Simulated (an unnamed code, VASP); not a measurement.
**Cross-check of Si97Ge64 (amorphous Si0.6Ge0.4) between VASP and the unnamed code**

Aim: how closely do two programs agree when they are given the same cell, functional and k mesh? The cell is taken from a series of runs on this material, whose earlier steps may have relaxed, scaled, displaced or heated it; both programs get it as it stands.

Method: plane waves, with VASP 6.6.1 beside it; PBE, in the unnamed code.

### Step 1. The structure

The cell holds 161 atoms: 97 Si and 64 Ge. Its edges and angles: a = 15.017 Å, b = 15.017 Å, c = 15.017 Å, α = 90.0°, β = 90.0°, γ = 90.0°. As first built, before any earlier steps moved the atoms or strained the cell (in the runner's words): 161 atoms (97 Si, 64 Ge) placed at random at 3.62 g/cm^3, melted at 3500 K for 10 ps at fixed volume with the Tersoff potential (Tersoff, Phys. Rev. B 39, 5566 (1989)). Quenched from 3500 K to 700 K at 10 K/ps and fixed volume, held 5 ps.

### Step 2. The unnamed code: single point, PBE

The unnamed code runs on its default PAW (the set named soft_2) files.

With cell and atoms fixed, the geometry can't cause a difference; cores, projectors, grids and the points listed under the comparison can.

input.yaml

```yaml
crystal:
  lattice:
    - [15.0171, 0.0, 0.0]
    - [0.0, 15.0171, 0.0]
    - [0.0, 0.0, 15.0171]
  atoms:
    - { symbol: Si, position: [0.17307, 0.73931, 0.17298] }
    - { symbol: Si, position: [0.08111, 0.91061, 0.98486] }
    - { symbol: Si, position: [0.30513, 0.61573, 0.50912] }
    - { symbol: Si, position: [0.35492, 0.29764, 0.69722] }
    - { symbol: Si, position: [0.60858, 0.77518, 0.24614] }
    - { symbol: Si, position: [0.25447, 0.61962, 0.88982] }
    - { symbol: Si, position: [0.11276, 0.32332, 0.80784] }
    - { symbol: Si, position: [0.14816, 0.13477, 0.26568] }
    - { symbol: Si, position: [0.1045, 0.92713, 0.62824] }
    - { symbol: Si, position: [0.15504, 0.51202, 0.64865] }
    - { symbol: Si, position: [0.56001, 0.5557, 0.38019] }
    - { symbol: Si, position: [0.56419, 0.86757, 0.65814] }
    - { symbol: Si, position: [0.20959, 0.50525, 0.27605] }
    - { symbol: Si, position: [0.17778, 0.70342, 0.45307] }
    - { symbol: Si, position: [0.54333, 0.2344, 0.6214] }
    - { symbol: Si, position: [0.89058, 0.15205, 0.40109] }
    - { symbol: Si, position: [0.71672, 0.0262, 0.25493] }
    - { symbol: Si, position: [0.6699, 0.38029, 0.9484] }
    - { symbol: Si, position: [0.2667, 0.14601, 0.50396] }
    - { symbol: Si, position: [0.5254, 0.41422, 0.30824] }
    - { symbol: Si, position: [0.04172, 0.77088, 0.66134] }
    - { symbol: Si, position: [0.40095, 0.93044, 0.47334] }
    - { symbol: Si, position: [0.58665, 0.13179, 0.38207] }
    - { symbol: Si, position: [0.1423, 0.09148, 0.42263] }
    - { symbol: Si, position: [0.43285, 0.75772, 0.06545] }
    - { symbol: Si, position: [0.42655, 0.82812, 0.59379] }
    - { symbol: Si, position: [0.34447, 0.41069, 0.81127] }
    - { symbol: Si, position: [0.52706, 0.71095, 0.54222] }
    - { symbol: Si, position: [0.72505, 0.8002, 0.15551] }
    - { symbol: Si, position: [0.33062, 0.29309, 0.1563] }
[... 125 atom lines left out ...]
    - { symbol: Ge, position: [0.0008, 0.17301, 0.63777] }
    - { symbol: Ge, position: [0.66475, 0.66424, 0.34654] }
    - { symbol: Ge, position: [0.17328, 0.84656, 0.38306] }
    - { symbol: Ge, position: [0.40109, 0.35887, 0.42069] }
    - { symbol: Ge, position: [0.45664, 0.1038, 0.67572] }
    - { symbol: Ge, position: [0.31108, 0.01127, 0.92438] }
kpoints:
  mp_grid: { grid: [1, 1, 1] }
hamiltonian:
  xc: pbe
scf:
  occupations: { method: fermi_dirac, width: 0.025 }
output:
  forces: true
  stress: true
  populations: true
  dos:
    method: { smearing: { sigma: 0.15 } }
    de: 0.1
    projected: { site_lists: { Ge: [Ge], Si: [Si] } }
  eigenvalues: true
  write_density: true
  write_potential: true
  volumetric_format: npy
  elf: true
```

Command:

```
$ dft run input.yaml --threads 8 --pin off --max-ram 15872MiB --backend cpu --events-out ev --progress --plain --runs-dir out
```

Numbers of over 12 decimals in the logs are rounded to 6 here.

Output:

```text
Engine: dft, aarch64-unknown-linux-gnu
Pseudopotentials: kind: paw
Pseudopotential: Si, paw, valence charge 4, recommended cutoff 420 eV (normal), Si.paw
Pseudopotential: Ge, paw, valence charge 14, recommended cutoff 420 eV (normal), Ge.paw
Functional definition: PBE
  parameter kappa = 0.804
  parameter beta = 0.066725
  exchange = pbe_x(kappa = kappa, mu = beta*pi^2/3)
  correlation = pbe_c(beta = beta)
Crystal: 161 atoms, lattice volume = 3386.556 Å³
Basis set: ecut = 420 eV, 66299 PW (Γ), exchange–correlation on 216×216×216 points (8 copies of the dense FFT grid, shifted against one another)
Bands: 803, of which v1, the nominal top of the filled ones, is band 642 counted from 1 (641 counted from 0)
Symmetry: 1 space group operations
Space group: P1 (ITA 1), of the structure as read, at distance tolerance 1.5e-4 Å
k-points: 1
Non-local potential: Si, projectors of the file, l = 0: 2, l = 1: 2, l = 2: 2
Non-local potential: Ge, projectors of the file, l = 0: 2, l = 1: 2, l = 2: 3, l = 3: 1
PAW form: soft (Blöchl's): semilocal exchange-correlation on the pseudo side does not see the compensation charge
PAW one-centre angular grid: Si, 110 points (default); XC on 64 Gauss nodes
PAW one-centre angular grid: Ge, 590 points (default); XC on 64 Gauss nodes
Initial density: superposition of atomic densities (neutral atoms: chi_scale 0, normalization atom), corrected by the library's trained network
Initial wavefunctions: pseudopotential atomic-orbital guess
Functional: x = pbe(κ = 0.804, μ = 0.219515), c = pbe(β = 0.066725)
SCF iter   1: F=—  HF=-336503.331195 eV  |F-HF|=—  |Δ(HF+E_count)|=         —  Δρ=3.32e-3  dr2=2.38e0  ethr=1.77e-3  ⟨swp⟩=6.0  Hψ=3161  notcnv=0  defer=28
preconditioner: auto → LDOS  [metal: Δε(μ)=0.043 eV  Ē_g=7.650 eV  σ=0.025 eV  W_gap=0.41  n_scr=738 (ndim 8)  ℏωp=16.2 eV  f_vac=0.012  D(μ)=52.79/eV (n_scr^D=256)  β→1.0]
SCF iter   2: F=—  HF=-336503.149083 eV  |F-HF|=—  |Δ(HF+E_count)|=   1.82e-1  Δρ=1.73e-3  dr2=3.37e-1  ethr=1.86e-4  ⟨swp⟩=3.0  Hψ=1019  notcnv=0  defer=138
SCF iter   3: F=—  HF=-336503.090979 eV  |F-HF|=—  |Δ(HF+E_count)|=   5.81e-2  Δρ=6.12e-4  dr2=7.09e-2  ethr=2.62e-5  ⟨swp⟩=3.0  Hψ=1331  notcnv=0  defer=138
SCF iter   4: F=—  HF=-336503.081893 eV  |F-HF|=—  |Δ(HF+E_count)|=   9.09e-3  Δρ=2.14e-4  dr2=7.86e-3  ethr=5.52e-6  ⟨swp⟩=2.0  Hψ=863  notcnv=0  defer=138
SCF iter   5: F=—  HF=-336503.081263 eV  |F-HF|=—  |Δ(HF+E_count)|=   6.30e-4  Δρ=9.16e-5  dr2=9.02e-4  ethr=6.12e-7  ⟨swp⟩=2.0  Hψ=863  notcnv=0  defer=138
SCF iter   6: F=—  HF=-336503.081161 eV  |F-HF|=—  |Δ(HF+E_count)|=   1.02e-4  Δρ=4.17e-5  dr2=1.81e-4  ethr=7.03e-8  ⟨swp⟩=2.0  Hψ=1278  notcnv=0  defer=138
SCF iter   7: F=—  HF=-336503.081127 eV  |F-HF|=—  |Δ(HF+E_count)|=   3.39e-5  Δρ=2.00e-5  dr2=4.48e-5  ethr=1.41e-8  ⟨swp⟩=2.0  Hψ=890  notcnv=0  defer=138
SCF iter   8: F=—  HF=-336503.082946 eV  |F-HF|=—  |Δ(HF+E_count)|=   1.82e-3  Δρ=9.18e-6  dr2=9.29e-6  ethr=3.49e-9  ⟨swp⟩=2.0  Hψ=1001  notcnv=0  defer=138
SCF iter   9: F=—  HF=-336503.082944 eV  |F-HF|=—  |Δ(HF+E_count)|=   1.13e-6  Δρ=4.09e-6  dr2=1.64e-6  ethr=7.24e-10  ⟨swp⟩=2.0  Hψ=1233  notcnv=0  defer=138
SCF iter  10: F=—  HF=-336503.082944 eV  |F-HF|=—  |Δ(HF+E_count)|=   1.56e-7  Δρ=1.65e-6  dr2=2.49e-7  ethr=1.28e-10  ⟨swp⟩=2.0  Hψ=1260  notcnv=0  defer=138
SCF iter  11: F=-336503.082944 eV  HF=-336503.082944 eV  |F-HF|=3.53e-8  |Δ(HF+E_count)|=   2.17e-8  Δρ=7.62e-7  dr2=4.98e-8  ethr=7.79e-12  ⟨swp⟩=16.0  Hψ=5874  notcnv=0
SCF 1 converged in 11 iterations: F = -336503.082944 eV  dr2 = 4.98e-8
  greatest PAW one-centre occupation: 0.998 electrons in one spin orbital (limit 2), on the Ge atom at site 98 (counted from 0), in its partial waves of l = 2
SCF converged after 11 iterations
Free energy (F): -336503.082944 eV
Harris-Foulkes:  -336503.082944 eV  (|F-HF|=3.53e-8)
Internal energy: -336502.960255 eV  (E = F + TS)
E sigma→0 (E₀):  -336503.021600 eV
Entropy (-TS):   -0.122689 eV (-0.762 meV/atom)
Fermi energy:    7.266512 eV
--- Per-component energies (eV) ---
  E_band       = -9709.907069
  E_kinetic    = 11002.726840
  E_local      = -198700.300298  (includes V_loc(G=0)·N_el)
  E_nonlocal   = 29262.482574
  E_hartree    = 88774.973700
  E_xc         = -10179.442771
  E_vxc        = -8652.861664  (∫ρ·V_xc dr)
  E_paw        = -178950.191575  (= ΣΔE_a)
  E_vpaw       = -20171.931275  (= ΣTr[D̂ρ^β])
  E_aug_tail   = 0.020438  (compensation charges beyond the density's cutoff)
  E_ewald      = -77713.229163
  E_smearing   = -0.122689  (= −TS)
  E_closure    = -0.000000  (closes the sum)
  Σ components = -336503.082944   (vs F -336503.082944, Δ=0.00e0)
--- Forces (eV/Å), atoms counted from 1 ---
  atom   1  Si     0.76010093    -0.06196705    -0.10574309
  atom   2  Si     0.16930243     0.29721111     0.58389253
  atom   3  Si    -0.56475102     0.03037435     0.54148276
[...]
--- Löwdin populations: 161 sites ---
  site symbol       q [e]
     0     Si      3.9402
     1     Si      3.9219
     2     Si      3.9548
     3     Si      3.9641
     4     Si      3.9573
     5     Si      3.8999
     6     Si      3.9006
     7     Si      3.9122
     8     Si      3.9547
     9     Si      3.9130
    10     Si      3.9032
    11     Si      3.9070
    12     Si      3.9223
    13     Si      3.9764
    14     Si      3.9301
    15     Si      3.9397
    16     Si      3.9012
    17     Si      3.8938
    18     Si      3.9489
    19     Si      3.9155
    20     Si      3.9623
    21     Si      3.9276
    22     Si      3.9561
    23     Si      3.9556
[...]
153     Ge     14.0069
   154     Ge     14.0164
   155     Ge     14.0342
   156     Ge     14.0064
   157     Ge     13.9924
   158     Ge     14.0238
   159     Ge     13.9829
   160     Ge     14.0149
  spilling = 0.004779 (of n_electrons = 1284.000000)
```

Run time: 78 s. Hardware: 8 threads of Arm Neoverse V2, shared host; peak memory 6 GiB.

### Step 3. VASP: single point, PBE

The same cell, functional, mesh and smearing now go to VASP, with its own data sets.

Lines of VASP's logs that name or quote its potential files are left out.

INCAR

```
SYSTEM = Si97Ge64
PREC = Accurate
ENCUT = 500
EDIFF = 1E-06
NELM = 120
ISMEAR = -1
SIGMA = 0.025
LREAL = Auto
ALGO = Normal
GGA = PE
NBANDS = 754
LORBIT = 11
LWAVE = .FALSE.
LCHARG = .FALSE.
ISIF = 2
LASPH = .TRUE.
GGA_COMPAT = .FALSE.
```

POSCAR

```
Si97Ge64
1.0
   15.0171000000      0.0000000000      0.0000000000
    0.0000000000     15.0171000000      0.0000000000
    0.0000000000      0.0000000000     15.0171000000
Si Ge
97 64
Direct
    0.1730700000      0.7393100000      0.1729800000
    0.0811100000      0.9106100000      0.9848600000
    0.3051300000      0.6157300000      0.5091200000
    0.3549200000      0.2976400000      0.6972200000
    0.6085800000      0.7751800000      0.2461400000
    0.2544700000      0.6196200000      0.8898200000
    0.1127600000      0.3233200000      0.8078400000
    0.1481600000      0.1347700000      0.2656800000
    0.1045000000      0.9271300000      0.6282400000
    0.1550400000      0.5120200000      0.6486500000
    0.5600100000      0.5557000000      0.3801900000
    0.5641900000      0.8675700000      0.6581400000
    0.2095900000      0.5052500000      0.2760500000
    0.1777800000      0.7034200000      0.4530700000
    0.5433300000      0.2344000000      0.6214000000
    0.8905800000      0.1520500000      0.4010900000
    0.7167200000      0.0262000000      0.2549300000
    0.6699000000      0.3802900000      0.9484000000
    0.2667000000      0.1460100000      0.5039600000
    0.5254000000      0.4142200000      0.3082400000
    0.0417200000      0.7708800000      0.6613400000
    0.4009500000      0.9304400000      0.4733400000
    0.5866500000      0.1317900000      0.3820700000
    0.1423000000      0.0914800000      0.4226300000
    0.4328500000      0.7577200000      0.0654500000
    0.4265500000      0.8281200000      0.5937900000
    0.3444700000      0.4106900000      0.8112700000
    0.5270600000      0.7109500000      0.5422200000
    0.7250500000      0.8002000000      0.1555100000
    0.3306200000      0.2930900000      0.1563000000
[... 125 atom lines left out ...]
    0.0008000000      0.1730100000      0.6377700000
    0.6647500000      0.6642400000      0.3465400000
    0.1732800000      0.8465600000      0.3830600000
    0.4010900000      0.3588700000      0.4206900000
    0.4566400000      0.1038000000      0.6757200000
    0.3110800000      0.0112700000      0.9243800000
```

KPOINTS

```
Automatic mesh
0
Gamma
1 1 1
0 0 0
```

PAW data sets: Si and Ge_d (PBE family, release 64).

Command:

```
$ export OMP_NUM_THREADS=3
$ mpirun -np 1 vasp_gam
```

Output:

```text
[banner, memory and clock lines left out]
running    1 mpi-ranks, on    1 nodes
[...]
Offloading initialized ...    1 GPUs detected
[...]
LDA part: xc-table for (Slater+PW92), standard interpolation
 POSCAR, INCAR and KPOINTS ok, starting setup
[...]
entering main loop
       N       E                     dE             d eps       ncg     rms          rms(c)
DAV:   1     0.292109841172E+05    0.29211E+05   -0.44350E+05  1628   0.386E+03
DAV:   2     0.605172875303E+04   -0.23159E+05   -0.22493E+05  1508   0.102E+03
DAV:   3     0.280017609475E+03   -0.57717E+04   -0.54828E+04  1668   0.298E+02
DAV:   4    -0.706459341288E+03   -0.98648E+03   -0.92867E+03  1846   0.122E+02
[...]
DAV:  18    -0.765947485311E+03   -0.84896E-05   -0.49339E-05  1640   0.305E-02    0.460E-03
DAV:  19    -0.765947487649E+03   -0.23383E-05   -0.20295E-05  1520   0.134E-02    0.295E-03
DAV:  20    -0.765947488060E+03   -0.41130E-06   -0.39262E-06  1184   0.979E-03
   1 F= -.76594749E+03 E0= -.76588604E+03  d E =-.122888E+00
```

Parts of OUTCAR (step 3):

```text
  FREE ENERGIE OF THE ION-ELECTRON SYSTEM (eV)
  ---------------------------------------------------
  free  energy   TOTEN  =      -765.9474880603 eV

  energy  without entropy=     -765.8245996585  energy(sigma->0) =     -765.88604386
```

The gap is under twice the smearing width, so the edge states are partly filled and the run can't tell a small gap from a semimetal.

### Step 4. Comparison

Known differences besides the potentials themselves: the cutoff is 420 eV in the unnamed code and 500 eV in VASP (PREC = Accurate, projectors in real space). Total energies have different zeros and are not compared.

Compared:

| quantity | unnamed code | VASP | difference |
| --- | --- | --- | --- |
| pressure (GPa) | 2.14 | 2.04 | +0.10 |

Forces on 8 of the 161 atoms, those with the largest forces and the largest differences (eV/Å; atoms numbered as in POSCAR):

| atom | unnamed code x, y, z | VASP x, y, z |
| --- | --- | --- |
| Si7 | 0.818, 0.863, 2.075 | 0.815, 0.855, 2.074 |
| Si10 | 2.089, -0.016, -0.889 | 2.074, -0.020, -0.878 |
| Si34 | 0.433, -1.672, 1.266 | 0.432, -1.665, 1.262 |
| Si44 | 0.320, -1.397, -2.432 | 0.318, -1.389, -2.430 |
| Si53 | -0.590, 1.936, 0.731 | -0.590, 1.930, 0.729 |
| Ge116 | -2.122, -0.019, 1.120 | -2.104, -0.015, 1.112 |
| Ge125 | 1.624, -0.444, -0.085 | 1.609, -0.448, -0.087 |
| Ge128 | 0.647, -2.542, 0.400 | 0.648, -2.537, 0.409 |

The forces differ by 4.4 meV/Å r.m.s., which is 0.6 % of the r.m.s. force of 0.699 eV/Å (both taken over all components).

### Step 5. Outcome

| Item | Value |
| --- | --- |
| r.m.s. force difference (single point, PBE) | 0.63 % of the r.m.s. force |

The r.m.s. force difference is 0.63 % of the r.m.s. force (single point, PBE), within the 3 % picked in this series as the mark of a large difference. How closely two codes agree says nothing of how well the functional describes the real material.

[Lines on the potential files, build, host, timing and source positions are cut from VASP's logs without a mark.]

[Logs are printed without paths, hosts, clocks, repeated set-up lines and the standing remarks that a program may print on its own settings, such as how far it seeks lower states.]

[Hosts, paths, dates, database ids (printed as entryN), source tags and the programs' standing remarks are cut or masked in the printed files.]

[VASP runs that did not converge can be left out without a line of their own.]
